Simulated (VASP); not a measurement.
A run of VASP 6.6.1:

INCAR

```
  ALGO = Fast
  EDIFF = 1E-7
  ENCUT = 520
  GGA = PS
  ISIF = 2
  ISMEAR = -1
  LASPH = True
  LCHARG = False
  LREAL = Auto
  LWAVE = False
  NBANDS = 69
  NELM = 60
  PREC = Accurate
  SIGMA = 0.02
```

The input KPOINTS:

```
k-points
0
Gamma
  4 4 2
```

The input POSCAR:

```
CsLi2Br3
1.0
   -4.6636483400     -5.6442578000      0.0000000000
   -2.3318241700     -2.8221289000      6.6132101700
   -9.3272966800      5.6442578000      0.0000000000
Cs Li Br
3 6 9
Direct
    0.4988751959      0.0063364650      0.5124707348
    0.1498949677      0.9827193332      0.1724148293
    0.8181634415      0.0024051844      0.8421795284
    0.1527350379      0.6203481706      0.5126865547
    0.8866365100      0.5984044009      0.1693489778
    0.5664738484      0.5981243768      0.8373058899
    0.1473317106      0.3976704796      0.8223449833
    0.7799601921      0.3578844957      0.5138488189
    0.4784961230      0.3550020652      0.1698171216
    0.8833658197      0.5459212580      0.6707069759
    0.5454151517      0.5239353894      0.3433040531
    0.2118080480      0.5953963561      0.0048715885
    0.4306851687      0.4601670767      0.6661924167
    0.1309319621      0.4399943260      0.3327873576
    0.7783791227      0.4483293536      0.0101871329
    0.3371300606      0.0086010586      0.8274158107
    0.0331404777      0.0063312444      0.5124168867
    0.6588375777      0.9822220361      0.1647893239
```

Potentials or basis: VASP PAW PBE potentials, release 64 (Cs_sv, Li_sv, Br).

Run with:

```sh
$ cat potpaw_PBE.64/Cs_sv/POTCAR potpaw_PBE.64/Li_sv/POTCAR potpaw_PBE.64/Br/POTCAR > POTCAR
$ mpirun -np 1 vasp_std > vasp.out
```

Hardware: 1 thread of Intel(R) Xeon(R) 6975P-C (Granite Rapids), with other jobs on the host.

Task: Estimate the wall time of this run.

Result: It took 22 min on 1 thread of Intel(R) Xeon(R) 6975P-C (Granite Rapids) (shared host), peak memory 0.81 GiB. Counts: scf iterations 28, k points 20.
